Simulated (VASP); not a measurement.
# AlInSb2 (Pm) in VASP: notebook, part 2 of 2

VASP 6.6.1. Earlier steps stand in the parts before.

**3. Single point, PBEsol (atoms displaced along a vibrational mode)**

Input file INCAR:

```
PREC = Accurate
ENCUT = 500
EDIFF = 1E-6
ISMEAR = 0
SIGMA = 0.05
LREAL = F
LASPH = T
NELM = 120
ALGO = Normal
ISIF = 2
LWAVE = F
LCHARG = F
GGA = PS
NBANDS = 21
GGA_COMPAT = F
```

Input file KPOINTS:

```
Automatic mesh
0
Gamma
  8 8 6
```

Input file POSCAR:

```
AlInSb2
1.0
    4.4775490561      0.0000000000      0.0000000000
    0.0000000000      4.4775490561      0.0000000000
    0.0000000000      0.0000000000      6.3307047689
Al In Sb
1 1 2
Direct
   -0.0873245597      0.0000000000      0.0000000000
    0.5605442939      0.5000000000      0.5000000000
    0.0481987071      0.5000000000      0.2334933427
    0.4140596391      0.0000000000      0.7665066573
```

Potentials or basis: VASP PAW PBE potentials, release 64 (Al, In_d, Sb).

Launch:

```
$ cat potpaw_PBE.64/Al/POTCAR potpaw_PBE.64/In_d/POTCAR potpaw_PBE.64/Sb/POTCAR > POTCAR
$ mpirun -np 1 vasp_std > vasp.out
```

OUTCAR:

```text
PREC = Accurate
   ENCUT = 500
   EDIFF = 1E-6
   ISMEAR = 0
   LREAL = F
   LASPH = T
   NELM = 120
   ISIF = 2
   GGA = PS

 ion  position               nearest neighbor table
   1  0.913  0.000  0.000-   4 2.68   4 2.69   3 2.75   3 2.75
   2  0.561  0.500  0.500-   3 2.76   3 2.85   4 2.88   4 2.88
   3  0.048  0.500  0.233-   1 2.75   1 2.75   2 2.76   2 2.85
   4  0.414  0.000  0.767-   1 2.68   1 2.69   2 2.88   2 2.88

  LATTYP: Found a simple tetragonal cell.
 ALAT       =     4.4775490561
 C/A-ratio  =     1.4138772551

  Lattice vectors:

 A1 = (   4.4775490561,   0.0000000000,   0.0000000000)
 A2 = (   0.0000000000,   4.4775490561,   0.0000000000)
 A3 = (   0.0000000000,   0.0000000000,   6.3307047689)

Analysis of symmetry for initial positions (statically):
=====================================================================
 Subroutine PRICEL returns:
 Original cell was already a primitive cell.

 Routine SETGRP: Setting up the symmetry group for a
 simple tetragonal supercell.

 Subroutine GETGRP returns: Found  2 space group operations
 (whereof  2 operations were pure point group operations)
 out of a pool of 16 trial point group operations.

The static configuration has the point symmetry C_1h.

Analysis of symmetry for dynamics (positions and initial velocities):
=====================================================================
 Subroutine PRICEL returns:
 Original cell was already a primitive cell.

 Routine SETGRP: Setting up the symmetry group for a
 simple tetragonal supercell.

 Subroutine GETGRP returns: Found  2 space group operations
 (whereof  2 operations were pure point group operations)
 out of a pool of 16 trial point group operations.

The dynamic configuration has the point symmetry C_1h.
[... 112 lines left out ...]
   TEBEG  =    0.0;   TEEND  =   0.0 temperature during run
   PSTRESS=    0.0 pullay stress
   NELECT =      26.0000    total number of electrons
   NUPDOWN=      -1.0000    fix difference up-down
   EMIN   =  10.00;   EMAX   =-10.00  energy-range for DOS
   EFERMI =   0.00;   METHOD = LEGACY
   ISMEAR =     0;   SIGMA  =   0.05  broadening in eV -4-tet -1-fermi 0-gaus
   EFERMI_NEDOS =   21; number of points for ismear=-14 and -15
   IALGO  =     38    algorithm
   IMIX   =      4    mixing-type and parameters
     AMIX     =   0.40;   BMIX     =  1.00
     AMIX_MAG =   1.60;   BMIX_MAG =  1.00
  volume/ion in A,a.u.               =      31.73       214.13
  Fermi-wavevector in a.u.,A,eV,Ry     =   0.965062  1.823702 12.671702  0.931344
  Thomas-Fermi vector in A             =   2.094746
   LORBIT       =      0    0 simple, 1 ext, 2 COOP (PROOUT), +10 PAW based schemes
   GGA     = PS    functional components
   LHFCALC =     F    Hartree Fock is set to
   AEXX    =    0.0000 exact exchange contribution
   IVDW    =     0    specifies the selected vdW correction
   LEPSILON=     F    determine dielectric tensor
   LRPA    =     F    only Hartree local field effects (RPA)
 non-spin polarized calculation
 Gauss-broadening in eV      SIGMA  =   0.05
  energy-cutoff  :      500.00
  volume of cell :      126.92
 maximum number of plane-waves:      3250
 NGX is ok and might be reduce to    36
   NGX = 17   NGY = 17   NGZ = 23

 number of electron      26.0000005 magnetization

 Free energy of the ion-electron system (eV)
  ---------------------------------------------------
  ext. energy  EPLUGINS =         0.00000000
  ---------------------------------------------------
  free energy    TOTEN  =       -16.34985093 eV

  energy without entropy =      -16.34984640  energy(sigma->0) =      -16.34984867

 E-fermi :   5.1276     XC(G=0):  -8.8540

 val. band max:        5.0340422635   @ k =   0.0000   0.0000   0.0000
 cond. band min:       5.2209278063   @ k =   0.0000   0.0000   0.0000
 fundamental gap:      0.1868855428
 Fermi energy:         5.1275956011

 k-point     1 :       0.0000    0.0000    0.0000
  band No.  band energies     occupation
      1      -9.6514      2.00000
      2      -9.6114      2.00000
      3      -9.5809      2.00000
      4      -9.5502      2.00000
      5      -9.5403      2.00000
      6      -5.8654      2.00000
[... 565 lines left out ...]
     20      12.6061      0.00000
     21      12.6269      0.00000

 [... further k-points ...]
[... 5 lines left out ...]
  --------------------------------------------------------------------------------------
  -------------------------------------------------------------------------------------
  Total       -0.2312327     -1.3865355     -0.5830242      0.0000000      0.0000000     -0.4281678
  in kB       -2.9189529    -17.5028514     -7.3597729      0.0000000      0.0000000     -5.4049522
  external PRESSURE =      -9.2605257 kB  Pullay stress =       0.0000000 kB

 VOLUME and BASIS-vectors are now :
 -----------------------------------------------------------------------------
  energy-cutoff  :      500.00
  volume of cell :      126.92
      direct lattice vectors                 reciprocal lattice vectors
     4.477549056  0.000000000  0.000000000     0.223336470  0.000000000  0.000000000
     0.000000000  4.477549056  0.000000000     0.000000000  0.223336470  0.000000000
     0.000000000  0.000000000  6.330704769     0.000000000  0.000000000  0.157960296

 POSITION                                       TOTAL-FORCE (eV/Angst)
 -----------------------------------------------------------------------------------
      4.08655      0.00000      0.00000         0.182046      0.000000      0.361915
      2.50986      2.23877      3.16535        -0.386724      0.000000      0.494859
      0.21581      2.23877      1.47818        -0.327576      0.000000     -0.435037
      1.85397      0.00000      4.85253         0.532254      0.000000     -0.421737
 -----------------------------------------------------------------------------------
    total drift:                               -0.000718     -0.000000     -0.000038

  FREE ENERGIE OF THE ION-ELECTRON SYSTEM (eV)
  ---------------------------------------------------
  free  energy   TOTEN  =       -16.3498509298 eV

  energy  without entropy=      -16.3498464016  energy(sigma->0) =      -16.34984867
```

OSZICAR:

```text
N       E                     dE             d eps       ncg     rms          rms(c)
DAV:   1     0.160352742165E+03    0.16035E+03   -0.10056E+04  5460   0.107E+03
DAV:   2    -0.310328622052E+01   -0.16346E+03   -0.15784E+03  5849   0.262E+02
DAV:   3    -0.162059812950E+02   -0.13103E+02   -0.12913E+02  6984   0.805E+01
DAV:   4    -0.165990903580E+02   -0.39311E+00   -0.39271E+00  6488   0.157E+01
DAV:   5    -0.166187841152E+02   -0.19694E-01   -0.19693E-01  8263   0.345E+00    0.502E+00
DAV:   6    -0.164022337294E+02    0.21655E+00   -0.30435E-01  7548   0.670E+00    0.293E+00
DAV:   7    -0.163514476861E+02    0.50786E-01   -0.17688E-01  7148   0.300E+00    0.730E-01
DAV:   8    -0.163493589005E+02    0.20888E-02   -0.16543E-02  7207   0.131E+00    0.476E-01
DAV:   9    -0.163497967164E+02   -0.43782E-03   -0.19409E-03  6355   0.285E-01    0.680E-02
DAV:  10    -0.163498263680E+02   -0.29652E-04   -0.12113E-04  7595   0.105E-01    0.615E-02
DAV:  11    -0.163498453940E+02   -0.19026E-04   -0.19331E-05  6226   0.284E-02    0.156E-02
DAV:  12    -0.163498507889E+02   -0.53948E-05   -0.68026E-06  6251   0.133E-02    0.834E-03
DAV:  13    -0.163498509298E+02   -0.14093E-06   -0.97640E-07  5241   0.552E-03
   1 F= -.16349851E+02 E0= -.16349849E+02  d E =-.452823E-05
```

stdout:

```text
POSCAR found type information on POSCAR AlInSb
 POSCAR found :  3 types and       4 ions
 scaLAPACK will be used
 -----------------------------------------------------------------------------
|                                                                             |
|                                                                             |
|     You enforced a specific xc type in the INCAR file but a different       |
|     I HOPE YOU KNOW WHAT YOU ARE DOING!                                     |
|                                                                             |
 -----------------------------------------------------------------------------

 LDA part: xc-table for (Slater+PW92), standard interpolation
 POSCAR, INCAR and KPOINTS ok, starting setup
 FFT: planning ... GRIDC
 FFT: planning ... GRID_SOFT
 FFT: planning ... GRID
 WAVECAR not read
 entering main loop
```

Wall time 4.2 min (1 thread of Oxide Virtual Turin-like, shared host); peak memory 0.45 GiB.

Results:

```yaml
Free_energy: -16.3499 eV
Pressure: -0.9 GPa
Largest_force: 0.679 eV/Å
Band_gap_on_the_k_mesh: 0.19 eV
```

Forces in eV/Å, atoms in the order of the input:
```
Al   0.182  0.000  0.362
In  -0.387  0.000  0.495
Sb  -0.328  0.000 -0.435
Sb   0.532  0.000 -0.422
```

Stress tensor (GPa, compression positive):
```
-0.29  0.00 -0.54
 0.00 -1.75  0.00
-0.54  0.00 -0.74
```

Caveat: the cell differs from its parent crystal (atoms displaced along a vibrational mode); semilocal functionals underestimate gaps, and a narrow one can read as zero; the PAW data sets were made with another functional, which shifts forces and pressure a little; spin-orbit coupling is left out, which moves the levels of the heavy elements. A k mesh can miss the band edges.

**4. Single point, PBEsol (atoms displaced along a vibrational mode)**

Input file INCAR:

```
PREC = Accurate ; ENCUT = 500
EDIFF = 1E-6 ; ISMEAR = 0
SIGMA = 0.05 ; LREAL = F
LASPH = T ; NELM = 120
ALGO = Normal ; ISIF = 2
LWAVE = F ; LCHARG = T
GGA = PS ; LELF = T
LVHAR = T ; NBANDS = 21
GGA_COMPAT = F
```

KPOINTS is that of step 3.

Input file POSCAR:

```
AlInSb2
1.0
    4.4775490561      0.0000000000      0.0000000000
    0.0000000000      4.4775490561      0.0000000000
    0.0000000000      0.0000000000      6.3307047689
Al In Sb
1 1 2
Direct
   -0.0291007420      0.0000000000      0.0000000000
    0.5201762698      0.5000000000      0.5000000000
    0.0160621267      0.5000000000      0.2334933427
    0.4713605396      0.0000000000      0.7665066573
```

Launch:

```
$ cat potpaw_PBE.64/Al/POTCAR potpaw_PBE.64/In_d/POTCAR potpaw_PBE.64/Sb/POTCAR > POTCAR
$ mpirun -np 1 vasp_std > vasp.out
```

It took 5.1 min on 1 thread of Oxide Virtual Turin-like, shared host; peak memory 0.45 GiB.

The run converged. Its results:

* Free energy: -16.5228 eV
* Pressure: 0.0 GPa
* Largest force: 0.154 eV/Å
* Band gap on the k mesh: 0.47 eV

Forces in eV/Å, atoms in the order of the input:
```
Al   0.032  0.000  0.046
In  -0.094  0.000  0.065
Sb  -0.072  0.000 -0.036
Sb   0.134  0.000 -0.076
```

Stress tensor (GPa, compression positive):
```
 0.11  0.00 -0.16
 0.00 -0.11  0.00
-0.16  0.00  0.01
```

Levels at points of the mesh, in eV from the valence-band top:
```tsv
k point	band 10	band 11	band 12	band 13	band 14	band 15	band 16	band 17
(0.00, 0.00, 0.00)	-2.31	-0.23	-0.09	0.00	0.47	1.26	1.30	2.93
(0.50, 0.00, 0.00)	-2.97	-2.71	-1.32	-0.82	1.89	2.48	4.27	4.29
(0.00, 0.50, 0.00)	-2.95	-2.71	-1.35	-0.86	1.87	2.46	4.27	4.33
(0.50, 0.50, 0.00)	-2.37	-2.25	-2.24	-2.14	0.76	1.13	1.14	1.70
(0.00, 0.00, 0.50)	-1.74	-1.71	-1.23	-1.20	1.34	1.60	2.56	2.87
(0.50, 0.00, 0.50)	-1.28	-1.05	-0.97	-0.72	0.60	0.92	3.40	3.58
(0.00, 0.50, 0.50)	-1.31	-1.02	-0.94	-0.75	0.60	0.91	3.37	3.55
(0.50, 0.50, 0.50)	-3.12	-2.91	-2.78	-2.77	3.55	3.68	3.99	4.17
```

Caveat: the cell differs from its parent crystal (atoms displaced along a vibrational mode); semilocal functionals underestimate gaps, and a narrow one can read as zero; the PAW data sets were made with another functional, which shifts forces and pressure a little; spin-orbit coupling is left out, which moves the levels of the heavy elements. A k mesh can miss the band edges.

**5. Summary**

| cell | gap on the mesh (eV) | pressure (GPa) | largest force (eV/Å) |
| --- | --- | --- | --- |
| a = 4.425, b = 4.425, c = 6.478 Å, 4 atoms, atomic positions A | 0.31 | -0.4 | 0.38 |
| a = 4.478, b = 4.478, c = 6.331 Å, 4 atoms, atomic positions B | 0.19 | -0.9 | 0.68 |
| a = 4.478, b = 4.478, c = 6.331 Å, 4 atoms, atomic positions C | 0.47 | 0.0 | 0.15 |

Alike in all rows: task single point; level PBEsol; potentials or basis VASP PAW PBE potentials, release 64 (Al, In_d, Sb); no spin polarisation; k mesh 8 × 8 × 6; cutoff (eV) 500; smearing gaussian 0.05 eV.

Caveats: semilocal functionals underestimate gaps, and a narrow one can read as zero; the PAW data sets were made with another functional, which shifts forces and pressure a little; spin-orbit coupling is left out, which moves the levels of the heavy elements.

Total energies depend on the potentials used, so only differences within one code and one set of settings carry meaning.
